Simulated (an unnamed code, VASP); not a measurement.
# Cross-check of Bi2SO2 between VASP and the unnamed code

Wanted: the spread between two codes on one cell, functional and k mesh. The cell is taken from a series of runs on this material, whose earlier steps may have relaxed, scaled, displaced or heated it; both programs get it as it stands.

Program: the unnamed code. Level of theory: plane waves, with VASP 6.6.1 beside it; HSE06. Results are calculated unless marked as measured.

**1. Starting point**

Symmetry: Pnnm, No. 58, orthorhombic system. The conventional cell has a = 3.877 Å, b = 11.964 Å, c = 3.843 Å, α = 90.00°, β = 90.00°, γ = 90.00°. Bi has 4 O at 2.25 to 2.39 Å and 2 S at 3.04 Å nearest. Nearest to S lie 4 Bi at 3.04 Å. O has 4 Bi at 2.25 to 2.39 Å nearest. Farther neighbours and most contacts between anions are not listed.

**2. The unnamed code: single point, HSE06**

The unnamed code runs on its default PAW (the set named soft_2) files.

A single point takes one fixed geometry, so differences don't come from the geometry; what else differs is listed under the comparison.

File input.yaml:

```yaml
crystal:
  lattice:
    - [3.87729595, 0.0, 0.0]
    - [0.0, 11.96368844, 0.0]
    - [0.0, 0.0, 3.84260289]
  atoms:
    - { symbol: Bi, position: [0.4189324579, 0.8567057679, 0.5] }
    - { symbol: Bi, position: [0.5810675421, 0.1432942321, 0.5] }
    - { symbol: Bi, position: [0.9189324579, 0.6432942321, 0.0] }
    - { symbol: Bi, position: [0.0810675421, 0.3567057679, 0.0] }
    - { symbol: S, position: [0.0, 0.0, 0.0] }
    - { symbol: S, position: [0.5, 0.5, 0.5] }
    - { symbol: O, position: [0.4407724124, 0.7491299413, 0.0] }
    - { symbol: O, position: [0.5592275876, 0.2508700587, 0.0] }
    - { symbol: O, position: [0.9407724124, 0.7508700587, 0.5] }
    - { symbol: O, position: [0.0592275876, 0.2491299413, 0.5] }
kpoints:
  mp_grid: { grid: [4, 2, 4] }
  band_path:
    path:
      - [0.0, 0.0, 0.0]
      - [0.5, 0.0, 0.0]
      - [0.5, 0.5, 0.0]
      - [0.0, 0.5, 0.0]
      - [0.0, 0.0, 0.5]
      - [0.5, 0.0, 0.5]
      - [0.5, 0.5, 0.5]
      - [0.0, 0.5, 0.5]
      - [0.45, 0.0, 0.0]
    npoints: 1
hamiltonian:
  xc: hse06
scf:
  occupations: { method: gaussian, width: 0.02 }
  n_extra_bands: 9
output:
  eigenvalues: true
  populations: true
```

Started as:

```sh
$ dft run input.yaml --threads 4 --pin off --max-ram 16384MiB --backend cpu --events-out ev --progress --plain --runs-dir out
```

Numbers of over 12 decimals in the logs are rounded to 6 here.

What it wrote:

```text
scf.n_extra_bands = 9 over 48 filled bands (N_el = 96.0): the run solves 57 bands
Engine: dft, aarch64-unknown-linux-gnu
Pseudopotentials: kind: paw
Pseudopotential: Bi, paw, valence charge 15, recommended cutoff 420 eV (normal), Bi.paw
Pseudopotential: S, paw, valence charge 6, recommended cutoff 420 eV (normal), S.paw
Pseudopotential: O, paw, valence charge 6, recommended cutoff 420 eV (normal), O.paw
Functional definition: HSE06
  parameter a = 0.25
  parameter omega = 0.11/bohr
  exchange = pbe_x - a*pbe_x_sr(omega) + a*exact_x_sr(omega)
  correlation = pbe_c
Crystal: 10 atoms, lattice volume = 178.246 Å³
Basis set: ecut = 420 eV, 3507 PW (Γ)
Bands: 57, of which v1, the nominal top of the filled ones, is band 48 counted from 1 (47 counted from 0)
Symmetry: 8 space group operations
Space group: Pnnm (ITA 58), of the structure as read, at distance tolerance 5.6e-5 Å
k-points: 18 of 32
Non-local potential: Bi, projectors of the file, l = 0: 2, l = 1: 2, l = 2: 2, l = 3: 2
Non-local potential: S, projectors of the file, l = 0: 2, l = 1: 2, l = 2: 2
Non-local potential: O, projectors of the file, l = 0: 2, l = 1: 2, l = 2: 1
PAW form: soft (Blöchl's): semilocal exchange-correlation on the pseudo side does not see the compensation charge
PAW frozen core: Bi, regenerated for the run's functional, and the local potential with it (the file was generated under x = pbe(κ = 0.804, μ = 0.219515), c = pbe(β = 0.066725))
PAW frozen core: S, regenerated for the run's functional, and the local potential with it (the file was generated under x = pbe(κ = 0.804, μ = 0.219515), c = pbe(β = 0.066725))
PAW frozen core: O, regenerated for the run's functional, and the local potential with it (the file was generated under x = pbe(κ = 0.804, μ = 0.219515), c = pbe(β = 0.066725))
PAW one-centre angular grid: Bi, 590 points (default); XC on 64 Gauss nodes
PAW one-centre angular grid: S, 110 points (default); XC on 64 Gauss nodes
PAW one-centre angular grid: O, 110 points (default); XC on 96 Gauss nodes
Initial density: superposition of atomic densities (neutral atoms: chi_scale 0, normalization atom), corrected by the library's trained network
Initial wavefunctions: pseudopotential atomic-orbital guess
Functional: x = pbe(κ = 0.804, μ = 0.219515), c = pbe(β = 0.066725), warm-up for x = pbe(κ = 0.804, μ = 0.219515) + 0.25 (exact − pbe) at short range (hse, ω = 0.207870 Å⁻¹), c = pbe(β = 0.066725); HSE06 as pw.x's `hse` composes it (authors' and Libxc's form: `xc: wpbeh`)
SCF iter   1: F=—  HF=-53659.491662 eV  |F-HF|=—  |Δ(HF+E_count)|=         —  Δρ=1.76e-3  dr2=7.09e-3  ethr=1.77e-3  ⟨swp⟩=8.2  Hψ=4435  notcnv=0
preconditioner: auto → none  [insulator: Δε(μ)=0.860 eV  Ē_g=17.156 eV  σ=0.020 eV  W_gap=1.00  n_scr=48 (ndim 8)  ℏωp=27.3 eV  f_vac=0.000  D(μ)=0.00/eV (n_scr^D=0)]
SCF iter   2: F=—  HF=-53659.496412 eV  |F-HF|=—  |Δ(HF+E_count)|=   4.75e-3  Δρ=7.58e-4  dr2=7.60e-4  ethr=7.38e-6  ⟨swp⟩=8.7  Hψ=3644  notcnv=1  defer=22
iter 3 solved again at ethr=2.40e-8 eV; its pass at ethr=7.91e-7 eV (dr2=2.31e-5 eV) is discarded
SCF iter   3: F=-53659.496776 eV  HF=-53659.496750 eV  |F-HF|=2.67e-5  |Δ(HF+E_count)|=   3.38e-4  Δρ=1.64e-4  dr2=1.87e-5  ethr=2.40e-8  ⟨swp⟩=5.1  Hψ=5124  notcnv=0  defer=6
eigensolver tolerance schedule: the retry pair's looser diagonalisation over-reported the residual by 0.23 of it (diagonalisation noise at 0.24 of the residual, at the tolerance the schedule requests for it); recorded, not acted on — ethr = c·dr2/N_el stays at c = 1.0e-1
SCF 1 stopped early in 3 iterations: F = -53659.496776 eV  dr2 = 1.87e-5
  greatest PAW one-centre occupation: 0.991 electrons in one spin orbital (limit 2), on the Bi atom at site 3 (counted from 0), in its partial waves of l = 2
Initial density: handed on by an earlier stage of this run
Initial wavefunctions: those handed on with the density
Functional: x = pbe(κ = 0.804, μ = 0.219515) + 0.25 (exact − pbe) at short range (hse, ω = 0.207870 Å⁻¹), c = pbe(β = 0.066725); HSE06 as pw.x's `hse` composes it (authors' and Libxc's form: `xc: wpbeh`)
Exchange kernel: α = 0.2500, screened, ω = 0.2079 Å⁻¹, Wigner–Seitz truncation, v(0) = 1036.3260 eV·Å³, q-mesh 4×2×4, nearest image of the exchange supercell L = 15.37 Å, pair-density grid 20×60×20, without the augmentation charges, whose exchange is taken in its separable form by FFT convolution over the k-point mesh (sized by the pseudopotential files, 25×81×25 at the most), smooth part of the exact exchange by density-matrix convolution
Frozen-core exchange: fock
SCF iter   1: F=—  HF=-53673.747138 eV  |F-HF|=—  |Δ(HF+E_count)|=         —  Δρ=8.04e-3  dr2=1.26e-1  ethr=1.95e-7  ⟨swp⟩=10.6  Hψ=6266  notcnv=0
preconditioner: auto → none  [insulator: Δε(μ)=1.539 eV  Ē_g=19.252 eV  σ=0.020 eV  W_gap=1.00  n_scr=48 (ndim 8)  ℏωp=27.3 eV  f_vac=0.000  D(μ)=0.00/eV (n_scr^D=0)]
SCF iter   2: F=—  HF=-53673.720389 eV  |F-HF|=—  |Δ(HF+E_count)|=   2.67e-2  Δρ=6.36e-3  dr2=6.02e-2  ethr=1.95e-7  ⟨swp⟩=6.8  Hψ=4770  notcnv=0
SCF iter   3: F=—  HF=-53673.712080 eV  |F-HF|=—  |Δ(HF+E_count)|=   8.31e-3  Δρ=2.56e-3  dr2=2.56e-2  ethr=1.95e-7  ⟨swp⟩=6.0  Hψ=4638  notcnv=0
SCF iter   4: F=—  HF=-53673.748189 eV  |F-HF|=—  |Δ(HF+E_count)|=   3.61e-2  Δρ=2.29e-3  dr2=1.18e-2  ethr=1.95e-7  ⟨swp⟩=5.8  Hψ=4405  notcnv=0
SCF iter   5: F=—  HF=-53673.745325 eV  |F-HF|=—  |Δ(HF+E_count)|=   2.86e-3  Δρ=8.46e-4  dr2=2.23e-3  ethr=1.95e-7  ⟨swp⟩=5.0  Hψ=3255  notcnv=0
SCF iter   6: F=—  HF=-53673.744917 eV  |F-HF|=—  |Δ(HF+E_count)|=   4.07e-4  Δρ=1.74e-4  dr2=2.57e-4  ethr=1.95e-7  ⟨swp⟩=4.0  Hψ=2574  notcnv=0
SCF iter   7: F=—  HF=-53673.746181 eV  |F-HF|=—  |Δ(HF+E_count)|=   1.26e-3  Δρ=4.27e-4  dr2=5.45e-4  ethr=6.42e-8  ⟨swp⟩=5.1  Hψ=3498  notcnv=0
SCF iter   8: F=-53673.746058 eV  HF=-53673.746062 eV  |F-HF|=3.86e-6  |Δ(HF+E_count)|=   1.19e-4  Δρ=4.05e-5  dr2=1.40e-5  ethr=6.42e-8  ⟨swp⟩=5.0  Hψ=2925  notcnv=0
SCF 2 stopped early in 8 iterations: F = -53673.746058 eV  dr2 = 1.40e-5
hybrid outer 1: dexx = +4.309e-2 eV, tail = 1.67e-4 eV
Exchange kernel: α = 0.2500, screened, ω = 0.2079 Å⁻¹, Wigner–Seitz truncation, v(0) = 1036.3260 eV·Å³, q-mesh 4×2×4, nearest image of the exchange supercell L = 15.37 Å, pair-density grid 20×60×20, without the augmentation charges, whose exchange is taken in its separable form by FFT convolution over the k-point mesh (sized by the pseudopotential files, 25×81×25 at the most), smooth part of the exact exchange by density-matrix convolution
Frozen-core exchange: fock
SCF iter   1: F=—  HF=-53673.744542 eV  |F-HF|=—  |Δ(HF+E_count)|=         —  Δρ=1.06e-4  dr2=2.64e-5  ethr=8.69e-7  ⟨swp⟩=5.6  Hψ=2299  notcnv=0
preconditioner: auto → none  [insulator: Δε(μ)=1.530 eV  Ē_g=19.272 eV  σ=0.020 eV  W_gap=1.00  n_scr=48 (ndim 8)  ℏωp=27.3 eV  f_vac=0.000  D(μ)=0.00/eV (n_scr^D=0)]
iter 2 solved again at ethr=5.59e-10 eV; its pass at ethr=2.28e-8 eV (dr2=5.37e-7 eV) is discarded
SCF iter   2: F=—  HF=-53673.744540 eV  |F-HF|=—  |Δ(HF+E_count)|=   2.14e-6  Δρ=1.98e-5  dr2=1.08e-6  ethr=5.59e-10  ⟨swp⟩=3.9  Hψ=5059  notcnv=0
SCF iter   3: F=—  HF=-53673.744543 eV  |F-HF|=—  |Δ(HF+E_count)|=   2.77e-6  Δρ=1.31e-5  dr2=3.42e-7  ethr=5.20e-10  ⟨swp⟩=4.8  Hψ=3138  notcnv=0  defer=3
SCF iter   4: F=—  HF=-53673.744543 eV  |F-HF|=—  |Δ(HF+E_count)|=   4.42e-8  Δρ=2.82e-6  dr2=3.64e-7  ethr=2.91e-10  ⟨swp⟩=3.6  Hψ=2234  notcnv=0  defer=1
SCF iter   5: F=-53673.744544 eV  HF=-53673.744544 eV  |F-HF|=4.69e-9  |Δ(HF+E_count)|=   8.43e-7  Δρ=1.69e-6  dr2=5.93e-9  ethr=1.80e-11  ⟨swp⟩=5.3  Hψ=3036  notcnv=0  defer=7
SCF 3 converged in 5 iterations: F = -53673.744544 eV  dr2 = 5.93e-9
hybrid outer 2: dexx = +2.711e-6 eV, tail = 4.63e-8 eV, Δε = 3.21e-3 eV (about 8.65e-5 eV left of the loop's levels)
NSCF: frozen V_eff on 9 k-points
hybrid SCF converged: 2 outer / 13 inner (+3 warm-up), last move |dexx| = 2.71e-6 eV, tail = 4.63e-8 eV
Stability not checked: this state was not tested for a lower state beside it, because the functional holds exact exchange (a hybrid, or Hartree-Fock), whose exchange loop this test does not read (fock_operator; see scf.lower_state_search)
Free energy (F): -53673.744543 eV
Frozen-core exchange: fock
Harris-Foulkes:  -53673.744543 eV  (|F-HF|=4.69e-9)
Internal energy: -53673.744543 eV  (E = F + TS)
E sigma→0 (E₀):  -53673.744543 eV
Fermi energy:    10.406884 eV
--- Per-component energies (eV) ---
  E_band       = -458.823759
  E_kinetic    = 2115.651402
  E_local      = -7712.467044  (includes V_loc(G=0)·N_el)
  E_nonlocal   = 2509.118946
  E_hartree    = 2618.273892
  E_xc         = -881.429698
  E_vxc        = -903.745756  (∫ρ·V_xc dr)
  E_exx        = -239.449887  (= α·E_x^exact, valence–valence)
  E_paw        = -44481.832745  (= ΣΔE_a)
  E_vpaw       = -1225.033897  (= ΣTr[D̂ρ^β])
  E_aug_tail   = 0.007980  (compensation charges beyond the density's cutoff)
  E_ewald      = -7601.929858
  E_core_change = 0.312470  (= ΣΔE_core)
  E_smearing   = -0.000000  (= −TS)
  E_closure    = -0.000000  (closes the sum)
  Σ components = -53673.744543   (vs F -53673.744543, Δ=0.00e0)
--- Band table (eV; the first three rows and the last of 18) ---
  k-point 0: bands = [... 44 lower, 8.7372, 8.8699, 9.0621, 9.2424, 11.1719, 11.9626, 13.8185, 13.9111, ... 5 higher]
  k-point 1: bands = [... 44 lower, 8.9308, 9.0182, 9.1479, 9.2098, 13.0156, 13.3474, 14.0397, 14.0882, ... 5 higher]
  k-point 2: bands = [... 44 lower, 9.4381, 9.4381, 9.5484, 9.5484, 13.2689, 13.2689, 14.3925, 14.3925, ... 5 higher]
  k-point 17: bands = [... 44 lower, 7.6054, 7.6054, 8.5655, 8.5655, 12.6952, 12.6952, 12.7826, 12.7826, ... 5 higher]
--- Löwdin populations: 10 sites ---
  site symbol       q [e]
     0     Bi     13.6391
     1     Bi     13.6391
     2     Bi     13.6391
     3     Bi     13.6391
     4      S      6.7989
     5      S      6.7989
     6      O      6.8441
     7      O      6.8441
     8      O      6.8441
     9      O      6.8441
  spilling = 0.004891 (of n_electrons = 96.000000)
```

Elapsed: 2.2 min, on 4 threads of Arm Neoverse V1, shared host; peak memory 3.9 GiB.

The column dr2 measures how far the density is from self-consistency, as an energy; F and HF (Harris–Foulkes) agree once it is small.

(Continued in part 2 of 2.)

[Lines on the potential files, build, host, timing and source positions are cut from VASP's logs without a mark.]

[Logs are printed without paths, hosts, clocks, repeated set-up lines and the standing remarks that a program may print on its own settings, such as how far it seeks lower states.]

[Hosts, paths, dates, database ids (printed as entryN), source tags and the programs' standing remarks are cut or masked in the printed files.]

[VASP runs that did not converge can be left out without a line of their own.]
